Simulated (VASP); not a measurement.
Crystal: MnZn.

```xyz
2
Lattice="2.6415 0.0000 0.0000 -1.3207 2.2876 0.0000 0.0000 0.0000 4.4009" Properties=species:S:1:pos:R:3 pbc="T T T"
Zn    0.0000    1.5251    0.0000
Mn    1.3207    0.7625    2.2005
```

The cell comes from a database or a generator and needn't be the stable form of this composition.

```yaml
Program: VASP 6.6.1
Task: relaxation of cell and atoms
Functional: MS2
Potentials_or_basis: VASP PAW PBE potentials, release 64 (Zn, Mn_pv)
Cutoff: 600 eV
k_mesh: 8 × 8 × 5
Occupations: methfessel-paxton, width 0.1 eV
Spin: collinear spin, ferromagnetic start
Starting_moments: "[0.0, 4.0] μB"
```

At the start: pressure -9.8 GPa; volume 13.30 Å³/atom.

Question: How do energy, volume and symmetry change on relaxing?

Answer: Over 10 steps the energy falls by 52.8 meV/atom and the volume is 12.20 Å³/atom (-8.3 %); space group P-6m2 (No. 187, to 0.05 Å); moment 1.19 μB per cell.

The path:
```csv
step,energy change (eV),largest force (eV/Å),pressure (GPa),volume (Å³)
1,0.0000,0.0000,-9.84,26.59
2,-0.0881,0.0000,6.23,23.57
3,-0.1043,0.0000,1.42,24.19
4,-0.1056,0.0000,-0.43,24.46
5,-0.1056,0.0000,-0.02,24.39
6,-0.1055,0.0000,0.26,24.35
7,-0.1057,0.0000,-0.09,24.41
8,-0.1057,0.0000,-0.11,24.41
9,-0.1057,0.0000,-0.06,24.40
10,-0.1057,0.0000,0.01,24.40
```

Final structure:
```yaml
crystal:
  lattice:
    - [2.56124, 0.00000, 0.00000]
    - [-1.28062, 2.21810, 0.00000]
    - [0.00000, 0.00000, 4.29441]
  atoms:
    - { symbol: Zn, position: [0.33333, 0.66667, 0.00000] }
    - { symbol: Mn, position: [0.66667, 0.33333, 0.50000] }
```

Caveat: the PAW data sets were made with another functional, which shifts forces and pressure a little; the moment fell far below its start of 4 μB, so a state of higher moment may lie lower in energy.

Timing: the MS2 cell relaxation behind this (2 atoms in its input) took 10 min of wall time on one MPI rank of Intel Xeon Platinum 8488C (Sapphire Rapids). Command: `mpirun -np 1 vasp_std > vasp.out`. The host was shared, so the time is rough.
